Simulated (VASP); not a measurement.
# Interstitial N in a supercell of PtSe2 (Sudovikovite), part 5 of 5

How easily does interstitial N form in PtSe2 (Sudovikovite)? The host is relaxed first, then a supercell is run with and without the defect. The start is a cell from a database of measured crystal structures.

VASP 6.6.1, plane waves and PAW; the level of theory is named at each step.

So far. Step 6 (Reference Se): The run ended after 17 ionic steps, 0.243 eV below its first step, once forces and stress met EDIFFG = -0.02. Step 6 (Reference Se): Energy at zero smearing: -12.48241 eV.

The database entry behind the starting cell has ideal inner coordinates that were not refined, so it need not match the best structure at ambient conditions.

### 8. Going on with the relaxation

Level of this step: LDA; plane waves and PAW (Pt, Se, N) (VASP).

The relaxation goes on from where it stopped.

The input, INCAR:

```
SYSTEM = Pt12Se24N
PREC = Normal
ENCUT = 400
EDIFF = 1E-05
NELM = 120
ISMEAR = 1
SIGMA = 0.2
LREAL = Auto
ALGO = Fast
GGA = CA
NBANDS = 160
LASPH = .TRUE.
LORBIT = 11
LWAVE = .FALSE.
LCHARG = .TRUE.
KPAR = 4
IBRION = 2
NSW = 50
ISIF = 2
EDIFFG = -0.03
POTIM = 0.25
MAXMIX = 40
ISYM = 2
```

The input, POSCAR:

```
Pt12Se24N
1.0
   -5.6089162308      3.2383092957      4.7995341556
    5.6089162308     -3.2383092957      4.7995341556
    5.6089162308      9.7149278871    -14.3986024668
Pt Se N
12 24 1
Direct
    0.9883177423      0.9934148368      0.9962258578
    0.5071093168      0.5068494479      0.9982142046
    0.5025833128      0.9973829302      0.1666666700
    0.0100197793      0.5085190236      0.1666666700
    0.0124667031      0.0122068341      0.3351191254
    0.4996401689      0.5047372634      0.3371074722
    0.5095036964      0.0086231913      0.5022362437
    0.0004783270      0.5005828280      0.4991939685
    0.0042768845      0.0027943207      0.6680275284
    0.5001943093      0.4987117455      0.6653058116
    0.5027949653      0.0019144602      0.8310970863
    0.0028964214      0.5030009224      0.8341393615
    0.5513795467      0.6975751969      0.1666666700
    0.0303982687      0.2050176112      0.1666666700
    0.0420380023      0.7114617407      0.3321499025
    0.5355899235      0.2000750557      0.3344002768
    0.5399703516      0.7112730322      0.5045648929
    0.0380113004      0.2035751879      0.4990878509
    0.0387354509      0.7029390790      0.6671588388
    0.5372589444      0.2014625726      0.6661745012
    0.5262756728      0.6975783534      0.8287684371
    0.0407477476      0.2063116351      0.8342454791
    0.0323890831      0.6968742153      0.9989330532
    0.5455882849      0.2150120233      0.0011834275
    0.4369725768      0.2790401713      0.1666666700
    0.9727676441      0.8048896527      0.1666666700
    0.9656744630      0.3014493183      0.3324963310
    0.4729797899      0.8052080369      0.3364869428
    0.4744436870      0.3038016787      0.5024571520
    0.9666270853      0.8006181500      0.5005993164
    0.9797488808      0.3088811934      0.6718098016
    0.4643194861      0.7934517987      0.6615235384
    0.4670722311      0.2964302227      0.8308761780
    0.9648291362      0.7988202009      0.8327340136
    0.9635189516      0.2957471986      0.9968463872
    0.4681854599      0.8039603152      0.0008369990
    0.6125297342      0.4614752249      0.1666666700
```

The input, KPOINTS:

```
Automatic mesh
0
Gamma
4 4 4
0 0 0
```

PAW data sets: Pt, Se and N (LDA family, release 64).

Command:

```
$ mpirun -np 4 vasp_std
```

The program printed:

```text
[... set-up lines as in an earlier step ...]
 entering main loop
       N       E                     dE             d eps       ncg     rms          rms(c)
DAV:   1     0.141462822870E+04    0.14146E+04   -0.10610E+05  7680   0.123E+03
DAV:   2    -0.100910508932E+03   -0.15155E+04   -0.14571E+04  8968   0.259E+02
DAV:   3    -0.218478819127E+03   -0.11757E+03   -0.11307E+03  8680   0.685E+01
DAV:   4    -0.222109065046E+03   -0.36302E+01   -0.35647E+01  9112   0.121E+01
DAV:   5    -0.222211625009E+03   -0.10256E+00   -0.10233E+00  8848   0.187E+00    0.472E+01
RMM:   6    -0.215468657048E+03    0.67430E+01   -0.61082E+01  7680   0.159E+01    0.318E+01
RMM:   7    -0.212489400397E+03    0.29793E+01   -0.13244E+01  7680   0.785E+00    0.153E+01
RMM:   8    -0.210889782907E+03    0.15996E+01   -0.21032E+00  7681   0.250E+00    0.454E+00
RMM:   9    -0.210730575480E+03    0.15921E+00   -0.56826E-01  7826   0.158E+00    0.105E+00
RMM:  10    -0.210730155478E+03    0.42000E-03   -0.14795E-01  8106   0.618E-01    0.579E-01
RMM:  11    -0.210729613254E+03    0.54222E-03   -0.27892E-02  8032   0.306E-01    0.346E-01
RMM:  12    -0.210729477545E+03    0.13571E-03   -0.83305E-03  7825   0.190E-01    0.117E-01
RMM:  13    -0.210729579065E+03   -0.10152E-03   -0.27612E-03  8469   0.871E-02    0.558E-02
RMM:  14    -0.210729605990E+03   -0.26924E-04   -0.48046E-04  8415   0.376E-02    0.279E-02
RMM:  15    -0.210729605988E+03    0.13279E-08   -0.80723E-05  6917   0.156E-02
   1 F= -.21072961E+03 E0= -.21073905E+03  d E =-.210730E+03
 curvature:   0.00 expect dE= 0.000E+00 dE for cont linesearch  0.000E+00
 trial: gam= 0.00000 g(F)=  0.110E-01 g(S)=  0.000E+00 ort = 0.000E+00 (trialstep = 0.100E+01)
 search vector abs. value=  0.110E-01
 bond charge predicted
       N       E                     dE             d eps       ncg     rms          rms(c)
DAV:   1    -0.210736589807E+03   -0.69838E-02   -0.51811E-01  8096   0.160E+00    0.302E-01
RMM:   2    -0.210738090912E+03   -0.15011E-02   -0.17165E-02  7680   0.293E-01    0.118E-01
RMM:   3    -0.210738280636E+03   -0.18972E-03   -0.23943E-03  8030   0.111E-01    0.688E-02
RMM:   4    -0.210738288749E+03   -0.81127E-05   -0.41361E-04  8068   0.445E-02    0.512E-02
RMM:   5    -0.210738278936E+03    0.98123E-05   -0.10254E-04  7458   0.240E-02    0.103E-02
RMM:   6    -0.210738279909E+03   -0.97279E-06   -0.23824E-05  4716   0.103E-02
   2 F= -.21073828E+03 E0= -.21074776E+03  d E =-.867392E-02
[... from here on, the cycles between the ionic steps are left out ...]
   3 F= -.21074259E+03 E0= -.21075210E+03  d E =-.129811E-01
   4 F= -.21074875E+03 E0= -.21075831E+03  d E =-.616479E-02
   5 F= -.21075540E+03 E0= -.21076502E+03  d E =-.128092E-01
   6 F= -.21075275E+03 E0= -.21076244E+03  d E =-.101602E-01
   7 F= -.21075693E+03 E0= -.21076659E+03  d E =-.143420E-01
   8 F= -.21076300E+03 E0= -.21077276E+03  d E =-.606849E-02
   9 F= -.21077290E+03 E0= -.21078282E+03  d E =-.159733E-01
  10 F= -.21077326E+03 E0= -.21078317E+03  d E =-.163271E-01
  11 F= -.21077904E+03 E0= -.21078892E+03  d E =-.578658E-02
  12 F= -.21078069E+03 E0= -.21079054E+03  d E =-.743302E-02
  13 F= -.21078097E+03 E0= -.21079080E+03  d E =-.771271E-02
  14 F= -.21078237E+03 E0= -.21079218E+03  d E =-.140019E-02
  15 F= -.21078261E+03 E0= -.21079243E+03  d E =-.164296E-02
  16 F= -.21078392E+03 E0= -.21079378E+03  d E =-.130314E-02
  17 F= -.21078412E+03 E0= -.21079400E+03  d E =-.150602E-02
 curvature:  -2.70 expect dE=-0.814E-03 dE for cont linesearch -0.421E-05
 trial: gam= 0.20703 g(F)=  0.301E-03 g(S)=  0.000E+00 ort =-0.559E-04 (trialstep = 0.206E+01)
 search vector abs. value=  0.364E-03
 bond charge predicted
       N       E                     dE             d eps       ncg     rms          rms(c)
DAV:   1    -0.210784308078E+03   -0.19678E-03   -0.67045E-02  7808   0.558E-01    0.974E-02
RMM:   2    -0.210784513204E+03   -0.20513E-03   -0.20501E-03  7680   0.104E-01    0.520E-02
RMM:   3    -0.210784527308E+03   -0.14104E-04   -0.31043E-04  8077   0.394E-02    0.375E-02
RMM:   4    -0.210784513311E+03    0.13997E-04   -0.69575E-05  7404   0.181E-02    0.181E-02
RMM:   5    -0.210784513247E+03    0.64270E-07   -0.21599E-05  4517   0.102E-02
  18 F= -.21078451E+03 E0= -.21079443E+03  d E =-.395339E-03
 trial-energy change:   -0.000395  1 .order   -0.000371   -0.000597   -0.000144
 step:   2.7147(harm=  2.7147)  dis= 0.00171  next Energy=  -210.784511 (dE=-0.393E-03)
 reached required accuracy - stopping structural energy minimisation
```

The job ended after 43 min (4 MPI ranks of Intel Xeon 6975P-C (Granite Rapids), shared host; peak memory 4.5 GiB).

OUTCAR, selected parts (step 8):

```text
   NELECT =     269.0000    total number of electrons

 E-fermi :   7.0348

 k-point     1 :       0.0000    0.0000    0.0000
  band No.  band energies     occupation
    ...
    131       6.0882      2.00000
    132       6.4060      2.00008
    133       6.5678      2.00469
    134       6.7878      2.07088
    135       7.0670      0.73113
    136       7.1151      0.37750
    137       7.1215      0.33719
    138       7.1530      0.16815
    139       7.2020      0.00261
    140       7.3201     -0.06152
    ...

  Total        6.3408200      6.4318774      7.3973446      0.0788580      0.1410477     -0.2443005
  in kB       14.5669843     14.7761735     16.9941748      0.1811632      0.3240337     -0.5612399
  external PRESSURE =      15.4457775 kB  Pullay stress =       0.0000000 kB

 POSITION                                       TOTAL-FORCE (eV/Angst)
 -----------------------------------------------------------------------------------
      5.61978      9.66042     -4.88350        -0.002008     -0.000171     -0.005785
      5.58987      9.70471     -9.47417        -0.003924     -0.002152      0.005117
      3.70400      0.02037      4.78122        -0.000013      0.000007      0.006469
      3.73440      0.00282      0.08218        -0.014224      0.008212     -0.014673
      1.86896      3.25992     -4.67463        -0.000099      0.004474      0.005117
      1.92227      3.25616     -0.08397        -0.000856      0.001825     -0.005785
      0.00742      6.50180     -4.72638         0.001584      0.004422     -0.000728
      5.60257      3.23498     -4.77930         0.005551     -0.001056      0.001773
      3.73873      6.48905     -9.56322         0.003087     -0.003829      0.005394
      3.72823      6.47088     -4.76369         0.004860     -0.000759      0.005394
      1.85154      9.69591     -9.52591        -0.003037     -0.003583     -0.000728
      7.47827      6.48378     -9.57883         0.003690     -0.004279      0.001773
      1.70570      1.17409      3.57240         0.000983     -0.000567     -0.001512
      1.93136      1.04380     -1.31001        -0.017130      0.009890     -0.010871
      5.62507      1.07440     -1.15451         0.000038     -0.001531     -0.012116
     -0.02558      4.34736     -1.29926        -0.000183     -0.005528      0.002318
      3.81128      4.35686     -1.26528         0.007971     -0.002065     -0.002099
      3.71510      4.31444     -5.99947         0.007023     -0.001105      0.002892
      7.47741      4.33585     -6.02723         0.004623      0.000086      0.001657
      1.85339      7.54799     -6.02723         0.002237     -0.004047      0.001657
      5.61104      7.47415     -6.06481         0.005774     -0.005871     -0.002099
      5.59969      7.57865    -10.79901         0.004468     -0.005529      0.002892
      9.30976      7.56340    -10.89833         0.004696      0.002922      0.002318
      3.75172     10.78289    -10.75358         0.001345      0.000732     -0.012116
[...]
-----------------------------------------------------------------------------------
    total drift:                               -0.025124      0.015111      0.009285

  FREE ENERGIE OF THE ION-ELECTRON SYSTEM (eV)
  ---------------------------------------------------
  free  energy   TOTEN  =      -210.7845132470 eV

  energy  without entropy=     -210.8142571760  energy(sigma->0) =     -210.79442789

[... 7 parts as in an earlier step ...]

[... 11 further parts left out ...]
```

This run has no spin polarisation. Its electron count is odd, so without a moment it is a metal by construction. The run keeps the 2 symmetry operations of its start, so it cannot find a distortion of lower symmetry.

Relaxation path:

| step | energy less that of the first step (eV) | largest force (eV/Å) |
| --- | --- | --- |
| 1 | 0.0000 | 0.3152 |
| 2 | -0.0087 | 0.2417 |
| 3 | -0.0130 | 0.4604 |
| 4 | -0.0191 | 0.3456 |
| 5 | -0.0258 | 0.1724 |
| 6 | -0.0231 | 0.5711 |
| 7 | -0.0273 | 0.2370 |
| 8 | -0.0334 | 0.1849 |
| 9 | -0.0433 | 0.1549 |
| 10 | -0.0437 | 0.1672 |
| 11 | -0.0494 | 0.1040 |
| 12 | -0.0511 | 0.1801 |
| 13 | -0.0514 | 0.2176 |
| 14 | -0.0528 | 0.2104 |
| 15 | -0.0530 | 0.1341 |
| 16 | -0.0543 | 0.0515 |
| 17 | -0.0545 | 0.0452 |
| 18 | -0.0549 | 0.0226 |

The atoms that moved most (Å):

| atom | dx | dy | dz | length |
| --- | --- | --- | --- | --- |
| N37 | 0.079 | -0.045 | -0.053 | 0.105 |
| Se13 | -0.049 | 0.028 | -0.022 | 0.061 |
| Se25 | 0.020 | -0.012 | -0.055 | 0.060 |
| Pt1 | 0.003 | -0.001 | -0.051 | 0.051 |
| Pt6 | 0.003 | -0.002 | -0.051 | 0.051 |
| Se14 | 0.017 | -0.010 | -0.040 | 0.045 |
| Se26 | -0.010 | 0.006 | 0.041 | 0.042 |
| Se29 | 0.002 | 0.010 | 0.040 | 0.041 |

Final coordinates:

```cif
data_structure
_symmetry_space_group_name_H-M 'P 1'
_symmetry_Int_Tables_number 1
_cell_length_a 8.0611
_cell_length_b 8.0611
_cell_length_c 18.2527
_cell_angle_alpha 118.013
_cell_angle_beta 118.013
_cell_angle_gamma 106.919
_cell_volume 697.41
loop_
_atom_site_label
_atom_site_type_symbol
_atom_site_fract_x
_atom_site_fract_y
_atom_site_fract_z
_atom_site_occupancy
Pt1 Pt 0.98284 0.98850 0.99628 1
Pt2 Pt 0.51143 0.50968 0.99836 1
Pt3 Pt 0.50124 0.99495 0.16667 1
Pt4 Pt 0.00900 0.50813 0.16667 1
Pt5 Pt 0.01635 0.01459 0.33497 1
Pt6 Pt 0.49401 0.49967 0.33706 1
Pt7 Pt 0.51151 0.01056 0.50227 1
Pt8 Pt 0.00159 0.50100 0.49946 1
Pt9 Pt 0.00565 0.00462 0.66760 1
Pt10 Pt 0.50285 0.50181 0.66573 1
Pt11 Pt 0.50469 0.00373 0.83106 1
Pt12 Pt 0.00321 0.50262 0.83387 1
Se13 Se 0.55344 0.69088 0.16667 1
Se14 Se 0.02469 0.20236 0.16667 1
Se15 Se 0.04562 0.71483 0.33366 1
Se16 Se 0.53589 0.19685 0.33448 1
Se17 Se 0.54089 0.71417 0.50623 1
Se18 Se 0.04115 0.20484 0.49867 1
Se19 Se 0.04156 0.70668 0.66801 1
Se20 Se 0.53752 0.20264 0.66532 1
Se21 Se 0.52221 0.69548 0.82710 1
Se22 Se 0.04515 0.20884 0.83467 1
Se23 Se 0.03245 0.69341 0.99885 1
Se24 Se 0.54462 0.21384 0.99967 1
Se25 Se 0.42948 0.27510 0.16667 1
Se26 Se 0.97793 0.80822 0.16667 1
Se27 Se 0.96186 0.29883 0.33096 1
Se28 Se 0.47181 0.80070 0.33542 1
Se29 Se 0.48012 0.30900 0.50328 1
Se30 Se 0.96082 0.79532 0.49822 1
Se31 Se 0.97843 0.30887 0.67037 1
Se32 Se 0.46733 0.79776 0.66297 1
Se33 Se 0.47027 0.29915 0.83005 1
Se34 Se 0.96617 0.80067 0.83512 1
Se35 Se 0.96554 0.29443 0.99791 1
Se36 Se 0.46898 0.80595 0.00237 1
N37 N 0.60002 0.46299 0.16667 1
```

This step gave:

* electronic cycles: 123
* electrons: 269
* free energy (TOTEN): -210.7845 eV
* energy at zero smearing: -210.7944 eV
* Fermi energy: 7.035 eV
* labelled metallic, from the levels on this mesh: yes

Valence density in the ab plane at fractional z = 0.167, through the centre, with atoms of Pt and Se and N within 0.45 Å of it. It is the smooth field of the valence electrons, not physical close to the nuclei.

Ten even steps from '0' (-0.3 e/Å³) to '9' (3.4 e/Å³), each cell a mean:
```
11110001247975210000011
22110001135653110000112
23211001123321110001122
12210000111121111111221
12210000011222211111210
22110000011222221111222
22110000012200221111222
22111000112211221111112
33211000112222211001112
66421100011223221101124
98521100011124642111247
97421000001148962111258
64211000011269952111256
32110000112357521011133
22111011122343210001112
22211111221221100000112
22221112200221100000112
00221112212321000000122
01221111223211100001122
22211011122222110001122
22110001112343211001122
11100001124675311000111
11100001137996311000011
```
Columns run along a (8.1 Å), rows up along b (8.1 Å). Atoms in or near the plane, at fractional coordinates: Pt at (0.50, 0.99), Pt at (0.01, 0.51), Se at (0.55, 0.69), Se at (0.02, 0.20), Se at (0.43, 0.28), Se at (0.98, 0.81), N at (0.60, 0.46).

The run ended after 18 ionic steps, 0.055 eV below its first step, once the forces on the free atoms met EDIFFG = -0.03.

After the relaxation N lies 0.92 Å from the centre of its site, and its nearest atoms are 2 Se at 1.72 to 1.98 Å.

### 9. Formation energies

This step: point defect, LDA; plane waves and PAW (VASP 6.6.1).

This step runs nothing: it gathers the runs above.

Numbers from this step:

| Property | Result |
| --- | --- |
| formation energy of the neutral defect | 3.010 eV |
| host formation enthalpy | -0.4199 eV/atom |

Formation energy:

| formation energy (eV) | largest move (Å) |
| --- | --- |
| 3.01 | 0.9178 |

The formation energy is the energy of the relaxed defect cell less that of the perfect cell, with each removed atom booked to its reference and each added atom taken from it.

References, in eV an atom: N -8.745 (N2 molecule), Pt -7.507 (crystal Fm-3m) and Se -4.161 (crystal P3_121). They were run at the supercell's cutoff and functional, without U, and count both elements from their own phases.

### 10. What came out

```json
{"formation energy at charge 0": "3.010 eV", "host formation enthalpy": "-0.420 eV/atom"}
```

Interstitial N costs 3.01 eV at the one site run, which need not be the lowest, with every exchanged atom at the energy of its element. After the relaxation N lies 0.92 Å from the centre of its site, and its nearest atoms are 2 Se at 1.72 to 1.98 Å. With metallic smearing the value can move by tenths of an eV with the k mesh. The supercell of 36 atoms is small, so interactions between images remain.

[Lines on the potential files, build, host, timing and source positions are cut from VASP's logs without a mark.]

[Logs are printed without paths, hosts, clocks, repeated set-up lines and the standing remarks that a program may print on its own settings, such as how far it seeks lower states.]

[Hosts, paths, dates, database ids (printed as entryN), source tags and the programs' standing remarks are cut or masked in the printed files.]

[In band tables of VASP the shares of atoms and orbitals are scaled to a sum of 1 inside the atoms' spheres.]

[Runs that stopped without an error message from VASP are left out.]
